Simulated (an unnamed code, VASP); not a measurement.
**BPO4: VASP beside the unnamed code**

One calculation is typed for both programs; each brings its own data sets. How far apart do they land? The two relaxations start from unlike cells of this crystal (the structure described is the unnamed code's start), so only their ends are compared.

Method: plane waves, with VASP 6.6.1 beside it; PBE, in the unnamed code.

**1. The structure**

Symmetry: P3_121, No. 152, trigonal system. Conventional cell: a = 4.460 Å, b = 4.460 Å, c = 9.900 Å, α = 90.00°, β = 90.00°, γ = 120.00°. Nearest to B lie 4 O at 1.45 to 1.47 Å. Nearest to P lie 4 O at 1.51 to 1.53 Å. Nearest to O lie 1 B at 1.47 Å and 1 P at 1.51 Å. O has 1 B at 1.45 Å and 1 P at 1.53 Å nearest. Farther neighbours and most contacts between anions are not listed.

**2. VASP: relaxation of cell and atoms, PBE**

The relaxed volume is the usual yardstick between codes: in a stiff, nearly cubic crystal its relative difference is about their pressure difference at one cell divided by the bulk modulus.

Lines of VASP's logs that name or quote its potential files are left out.

INCAR

```
SYSTEM = BPO4
PREC = Accurate
ENCUT = 600
EDIFF = 1E-07
NELM = 120
ISMEAR = 0
SIGMA = 0.02
LREAL = .FALSE.
ALGO = Normal
GGA = PE
NBANDS = 66
LORBIT = 11
LWAVE = .FALSE.
LCHARG = .FALSE.
ISIF = 3
IBRION = 2
NSW = 80
EDIFFG = -0.005
LASPH = .TRUE.
GGA_COMPAT = .FALSE.
NELMIN = 4
EFERMI = MIDGAP
KPAR = 4
```

POSCAR

```
BPO4
1.0
    4.5418559109      0.0000000000      0.0000000000
   -2.2709279555      3.9333622683      0.0000000000
    0.0000000000      0.0000000000     10.0457295391
B P O
3 3 12
Direct
    0.4696307509      0.0000000000      0.3333333333
    0.0000000143      0.4696307795      0.6666666667
    0.5303692348      0.5303692205      0.0000000000
    0.4686268994      0.0000000000      0.8333333333
    0.9999999823      0.4686268640      0.1666666667
    0.5313731183      0.5313731360      0.5000000000
    0.4058026967      0.2758374375      0.8922932045
    0.7241626467      0.1299653424      0.2256265378
    0.8700347861      0.5941974789      0.5589598712
    0.2758374365      0.4058027799      0.1077067955
    0.1299653886      0.7241628214      0.7743734622
    0.5941973042      0.8700346576      0.4410401288
    0.4075985737      0.2648857290      0.3875714971
    0.7351142550      0.1427128888      0.7209048304
    0.8572873007      0.5924016412      0.0542381638
    0.2648857890      0.4075986177      0.6124285029
    0.1427128447      0.7351142710      0.2790951696
    0.5924014958      0.8572873701      0.9457618362
```

KPOINTS

```
Automatic mesh
0
Gamma
6 6 2
0 0 0
```

PAW data sets: B, P and O (PBE family, release 64).

Command:

```console
mpirun -np 4 vasp_std
```

Numbers of over 12 decimals in the logs are rounded to 6 here.

The program printed:

```text
[banner, memory and clock lines left out]
running    4 mpi-ranks, on    1 nodes
 distrk:  each k-point on    1 cores,    4 groups
 distr:  one band on    1 cores,    1 groups

 POSCAR found type information on POSCAR B P O
 POSCAR found :  3 types and      18 ions
|                                                                             |
|               ----> ADVICE to this user running VASP <----                  |
|                                                                             |
|     You have a (more or less) 'large supercell' and for larger cells it     |
|     might be more efficient to use real-space projection operators.         |
|     Therefore, try LREAL= Auto in the INCAR file.                           |
|     Mind: For very accurate calculation, you might also keep the            |
|     reciprocal projection scheme (i.e. LREAL=.FALSE.).                      |
|                                                                             |

 LDA part: xc-table for (Slater+PW92), standard interpolation
 POSCAR, INCAR and KPOINTS ok, starting setup
 FFT: planning ... GRIDC
 FFT: planning ... GRID_SOFT
 FFT: planning ... GRID
 WAVECAR not read
 entering main loop
       N       E                     dE             d eps       ncg     rms          rms(c)
DAV:   1     0.632882145034E+03    0.63288E+03   -0.57220E+04  1856   0.156E+03
DAV:   2    -0.110398632018E+03   -0.74328E+03   -0.72102E+03  2264   0.352E+02
DAV:   3    -0.150384067517E+03   -0.39985E+02   -0.39713E+02  2312   0.829E+01
DAV:   4    -0.150891404161E+03   -0.50734E+00   -0.50600E+00  2272   0.101E+01
DAV:   5    -0.150899730958E+03   -0.83268E-02   -0.83213E-02  2240   0.124E+00    0.405E+01
DAV:   6    -0.136518971668E+03    0.14381E+02   -0.48629E+01  2206   0.282E+01    0.204E+01
DAV:   7    -0.136600223701E+03   -0.81252E-01   -0.24598E+00  2160   0.579E+00    0.499E+00
DAV:   8    -0.136594952954E+03    0.52707E-02   -0.92664E-02  2304   0.148E+00    0.216E+00
DAV:   9    -0.136608847853E+03   -0.13895E-01   -0.38179E-02  2136   0.970E-01    0.314E-01
DAV:  10    -0.136609527548E+03   -0.67970E-03   -0.89534E-04  2280   0.130E-01    0.124E-01
DAV:  11    -0.136609906596E+03   -0.37905E-03   -0.34379E-04  2144   0.902E-02    0.236E-02
DAV:  12    -0.136609913842E+03   -0.72455E-05   -0.99377E-06  2312   0.140E-02    0.104E-02
DAV:  13    -0.136609920387E+03   -0.65449E-05   -0.76630E-06  2136   0.121E-02    0.168E-03
DAV:  14    -0.136609920563E+03   -0.17622E-06   -0.20801E-07  1720   0.271E-03    0.106E-03
DAV:  15    -0.136609920689E+03   -0.12637E-06   -0.16257E-07  1568   0.211E-03    0.489E-04
DAV:  16    -0.136609920682E+03    0.73642E-08   -0.13874E-08  1416   0.943E-04
   1 F= -.13660992E+03 E0= -.13660992E+03  d E =-.136610E+03
 curvature:   0.00 expect dE= 0.000E+00 dE for cont linesearch  0.000E+00
 trial: gam= 0.00000 g(F)=  0.917E-05 g(S)=  0.496E-04 ort = 0.000E+00 (trialstep = 0.100E+01)
 search vector abs. value=  0.588E-04
 bond charge predicted
       N       E                     dE             d eps       ncg     rms          rms(c)
DAV:   1    -0.136610063866E+03   -0.14318E-03   -0.61423E-03  1998   0.378E-01    0.121E-01
DAV:   2    -0.136609920705E+03    0.14316E-03   -0.42904E-04  2102   0.927E-02    0.310E-02
DAV:   3    -0.136609913328E+03    0.73761E-05   -0.50366E-05  2240   0.274E-02    0.115E-02
DAV:   4    -0.136609912060E+03    0.12683E-05   -0.20630E-06  2232   0.664E-03    0.598E-03
DAV:   5    -0.136609912216E+03   -0.15597E-06   -0.75415E-07  2232   0.340E-03    0.269E-03
DAV:   6    -0.136609912287E+03   -0.70752E-07   -0.24623E-08  1272   0.694E-04
   2 F= -.13660991E+03 E0= -.13660991E+03  d E =0.839510E-05
 trial-energy change:    0.000008  1 .order    0.000008   -0.000059    0.000075
 step:   0.4384(harm=  0.4384)  dis= 0.00009  next Energy=  -136.609934 (dE=-0.129E-04)
 bond charge predicted
       N       E                     dE             d eps       ncg     rms          rms(c)
DAV:   1    -0.136609984574E+03   -0.72358E-04   -0.19391E-03  1964   0.212E-01    0.678E-02
DAV:   2    -0.136609937842E+03    0.46732E-04   -0.13527E-04  2086   0.521E-02    0.172E-02
DAV:   3    -0.136609935298E+03    0.25436E-05   -0.15811E-05  2214   0.153E-02    0.635E-03
DAV:   4    -0.136609934636E+03    0.66217E-06   -0.63892E-07  2224   0.370E-03    0.335E-03
DAV:   5    -0.136609934156E+03    0.47998E-06   -0.22116E-07  1430   0.193E-03    0.116E-03
DAV:   6    -0.136609934040E+03    0.11599E-06   -0.33014E-08  1054   0.816E-04    0.860E-04
DAV:   7    -0.136609933846E+03    0.19469E-06   -0.96925E-09  1002   0.487E-04    0.269E-04
DAV:   8    -0.136609933883E+03   -0.37859E-07   -0.21138E-09  1002   0.220E-04
   3 F= -.13660993E+03 E0= -.13660993E+03  d E =-.132015E-04
 curvature:  -0.22 expect dE=-0.213E-05 dE for cont linesearch -0.279E-09
 trial: gam= 0.17025 g(F)=  0.668E-05 g(S)=  0.305E-05 ort =-0.274E-06 (trialstep = 0.888E+00)
 search vector abs. value=  0.113E-04
 reached required accuracy - stopping structural energy minimisation
```

OUTCAR, selected parts (step 2):

```text
ion  position               nearest neighbor table
   1  0.470  0.000  0.333-  17 1.47  13 1.47  12 1.47   8 1.47
   2  0.000  0.470  0.667-  14 1.47  16 1.47   9 1.47  11 1.47
   3  0.530  0.530  0.000-  15 1.47  18 1.47   7 1.47  10 1.47
   4  0.469  0.000  0.833-  11 1.54   7 1.54  18 1.54  14 1.54
   5  1.000  0.469  0.167-   8 1.54  10 1.54  17 1.54  15 1.54
   6  0.531  0.531  0.500-  12 1.54   9 1.54  16 1.54  13 1.54
   7  0.406  0.276  0.892-   3 1.47   4 1.54
   8  0.724  0.130  0.226-   1 1.47   5 1.54
   9  0.870  0.594  0.559-   2 1.47   6 1.54
  10  0.276  0.406  0.108-   3 1.47   5 1.54
  11  0.130  0.724  0.774-   2 1.47   4 1.54
  12  0.594  0.870  0.441-   1 1.47   6 1.54
  13  0.408  0.265  0.388-   1 1.47   6 1.54
  14  0.735  0.143  0.721-   2 1.47   4 1.54
  15  0.857  0.592  0.054-   3 1.47   5 1.54
  16  0.265  0.408  0.612-   2 1.47   6 1.54
  17  0.143  0.735  0.279-   1 1.47   5 1.54
  18  0.592  0.857  0.946-   3 1.47   4 1.54

  LATTYP: Found a hexagonal cell.
 ALAT       =     4.5418559109
 C/A-ratio  =     2.2118115890

 Subroutine GETGRP returns: Found  6 space group operations
 (whereof  2 operations were pure point group operations)

The static configuration has the point symmetry C_2 .
 The point group associated with its full space group is D_3 .

 Found     14 irreducible k-points:

   k-points           NKPTS =     14   k-points in BZ     NKDIM =     14   number of bands    NBANDS=     66

   dimension x,y,z NGX =    36 NGY =   36 NGZ =   80
   dimension x,y,z NGXF=    72 NGYF=   72 NGZF=  160

   ENCUT  =  600.0 eV  44.10 Ry    6.64 a.u.   9.07  9.07 20.06*2*pi/ulx,y,z

   NELECT =      96.0000    total number of electrons

 k-points in reciprocal lattice and weights: Automatic mesh
   0.00000000  0.00000000  0.00000000       0.014
   0.16666667  0.00000000  0.00000000       0.083
   0.33333333  0.00000000  0.00000000       0.083
   0.50000000 -0.00000000  0.00000000       0.042
   0.16666667  0.16666667  0.00000000       0.083
   0.33333333  0.16666667  0.00000000       0.167
   0.33333333  0.33333333  0.00000000       0.028
   0.00000000  0.00000000  0.50000000       0.014
   0.16666667  0.00000000  0.50000000       0.083
[...]
0.33333333  0.16666667  0.50000000       0.167
   0.33333333  0.33333333  0.50000000       0.028

 average (electrostatic) potential at core
       1 -30.6646       2 -30.6646       3 -30.6646       4 -87.5046       5 -87.5045
       6 -87.5046       7 -72.4031       8 -72.4031       9 -72.4030      10 -72.4030
      11 -72.4031      12 -72.4031      13 -72.4069      14 -72.4069      15 -72.4069
      16 -72.4069      17 -72.4069      18 -72.4069

 E-fermi :   5.2642

 k-point     1 :       0.0000    0.0000    0.0000
  band No.  band energies     occupation
    ...
     44       1.3230      2.00000
     45       1.3230      2.00000
     46       1.3762      2.00000
     47       1.3762      2.00000
     48       1.6158      2.00000
     49       8.7728      0.00000
     50       9.7027      0.00000
     51      10.0530      0.00000
     52      10.0530      0.00000
     53      10.7415      0.00000
    ...

 k-point     2 :       0.1667    0.0000    0.0000
  band No.  band energies     occupation
    ...
     44       1.2139      2.00000
     45       1.2459      2.00000
     46       1.4228      2.00000
     47       1.4661      2.00000
     48       1.5957      2.00000
     49       9.1966      0.00000
     50       9.8697      0.00000
     51      10.0436      0.00000
     52      10.1120      0.00000
     53      10.5459      0.00000
    ...

 k-point     3 :       0.3333    0.0000    0.0000
  band No.  band energies     occupation
    ...
     44       0.9222      2.00000
     45       1.0800      2.00000
     46       1.4471      2.00000
     47       1.5939      2.00000
     48       1.6217      2.00000
     49       9.9334      0.00000
     50      10.0357      0.00000
     51      10.3300      0.00000
     52      10.3806      0.00000
     53      10.5692      0.00000
    ...

  Total       -0.0132681     -0.0132681      0.0280602      0.0000000      0.0000000      0.0000000
  in kB       -0.1184835     -0.1184835      0.2505753      0.0000000      0.0000000      0.0000000
  external PRESSURE =       0.0045361 kB  Pullay stress =       0.0000000 kB

  energy-cutoff  :      600.00
  volume of cell :      179.42
      direct lattice vectors                 reciprocal lattice vectors
     4.541374125  0.000000000 -0.000000000     0.220197670  0.127131195  0.000000000
    -2.270687063  3.932945030  0.000000000    -0.000000000  0.254262389  0.000000000
     0.000000000  0.000000000 10.045175323     0.000000000 -0.000000000  0.099550278

 POSITION                                       TOTAL-FORCE (eV/Angst)
 -----------------------------------------------------------------------------------
      2.13273      0.00000      3.34839        -0.000110     -0.000000     -0.000000
     -1.06637      1.84700      6.69678         0.000055     -0.000095     -0.000000
      1.20432      2.08594     -0.00000         0.000055      0.000095     -0.000000
      2.12825      0.00000      8.37098        -0.001735     -0.000000     -0.000000
      3.47725      1.84311      1.67420         0.000867     -0.001502     -0.000000
      1.20656      2.08983      5.02259         0.000867      0.001502     -0.000000
      1.21658      1.08484      8.96326        -0.002592      0.002061      0.001474
      2.99359      0.51117      2.26648        -0.000489     -0.003275      0.001474
      2.60189      2.33694      5.61487         0.003081      0.001214      0.001474
      0.33120      1.59601      1.08191         0.003081     -0.001214     -0.001474
     -1.05410      2.84811      7.77870        -0.002592     -0.002061     -0.001474
      0.72290      3.42177      4.43030        -0.000489      0.003275     -0.001474
      1.24965      1.04184      3.89328         0.000948     -0.001182     -0.002476
      3.01428      0.56131      7.24167         0.000550      0.001412     -0.002476
      2.54812      2.32979      0.54489        -0.001497     -0.000230     -0.002476
      0.27744      1.60315      6.15190        -0.001497      0.000230      0.002476
     -1.02103      2.89110      2.80351         0.000948      0.001182      0.002476
      0.74360      3.37163      9.50029         0.000550     -0.001412      0.002476
 -----------------------------------------------------------------------------------
    total drift:                                0.000668     -0.005537      0.000037

  FREE ENERGIE OF THE ION-ELECTRON SYSTEM (eV)
  ---------------------------------------------------
  free  energy   TOTEN  =      -136.6099338835 eV

  energy  without entropy=     -136.6099338835  energy(sigma->0) =     -136.60993388

 reached required accuracy - stopping structural energy minimisation

 total charge
# of ion       s       p       d       tot
------------------------------------------
    1        0.632   1.272   0.000   1.904
    2        0.632   1.272   0.000   1.904
    3        0.632   1.272   0.000   1.904
    4        0.892   1.490   0.000   2.381
    5        0.892   1.490   0.000   2.381
    6        0.892   1.490   0.000   2.381
    7        1.549   3.704   0.000   5.252
    8        1.549   3.704   0.000   5.252
    9        1.549   3.704   0.000   5.252
   10        1.549   3.704   0.000   5.252
   11        1.549   3.704   0.000   5.252
   12        1.549   3.704   0.000   5.252
   13        1.549   3.701   0.000   5.250
   14        1.549   3.701   0.000   5.250
   15        1.549   3.701   0.000   5.250
   16        1.549   3.701   0.000   5.250
   17        1.549   3.701   0.000   5.250
   18        1.549   3.701   0.000   5.250
--------------------------------------------------
tot         23.155  52.714   0.000  75.869

[... 3 further parts left out ...]
```

CONTCAR:

```
BPO4
   1.00000000000000
     4.5413741252104307    0.0000000000000061   -0.0000000000000000
    -2.2706870626552047    3.9329450297589421    0.0000000000000000
     0.0000000000000000    0.0000000000000000   10.0451753232439565
  B               P               O
     3     3    12
Direct
     0.4696229975805745    0.0000000000000000    0.3333333332999970
     0.0000000142999992    0.4696230261805728    0.6666666667000030
     0.5303769881194264    0.5303769738194272    0.0000000000000000
     0.4686347523150966    0.0000000000000000    0.8333333332999970
     0.9999999822999970    0.4686347169150977    0.1666666667000030
     0.5313652653849064    0.5313652830849024    0.5000000000000000
     0.4058054337818549    0.2758331851486281    0.8922953746117721
     0.7241668990513752    0.1299723318332268    0.2256287079117692
     0.8700277966667718    0.5941947418181451    0.5589620413117751
     0.2758331841486248    0.4058055169818549    0.1077046253882278
     0.1299723780332268    0.7241670737513737    0.7743712920882309
     0.5941945671181467    0.8700276681667732    0.4410379586882249
     0.4076217676359044    0.2649015037308913    0.3875769264130166
     0.7350984802691084    0.1427203080050122    0.7209102597130207
     0.8572798814949874    0.5923784472640931    0.0542435931130196
     0.2649015637308890    0.4076218116359088    0.6124230735869834
     0.1427202639050131    0.7350984962691087    0.2790897402869792
     0.5923783018640928    0.8572799508949898    0.9457564068869805
```

The run keeps the 6 symmetry operations of its start, so it cannot find a distortion of lower symmetry.

(Part 1 of 2 ends here.)

[Lines on the potential files, build, host, timing and source positions are cut from VASP's logs without a mark.]

[Logs are printed without paths, hosts, clocks, repeated set-up lines and the standing remarks that a program may print on its own settings, such as how far it seeks lower states.]

[Hosts, paths, dates, database ids (printed as entryN), source tags and the programs' standing remarks are cut or masked in the printed files.]

[VASP runs that did not converge can be left out without a line of their own.]
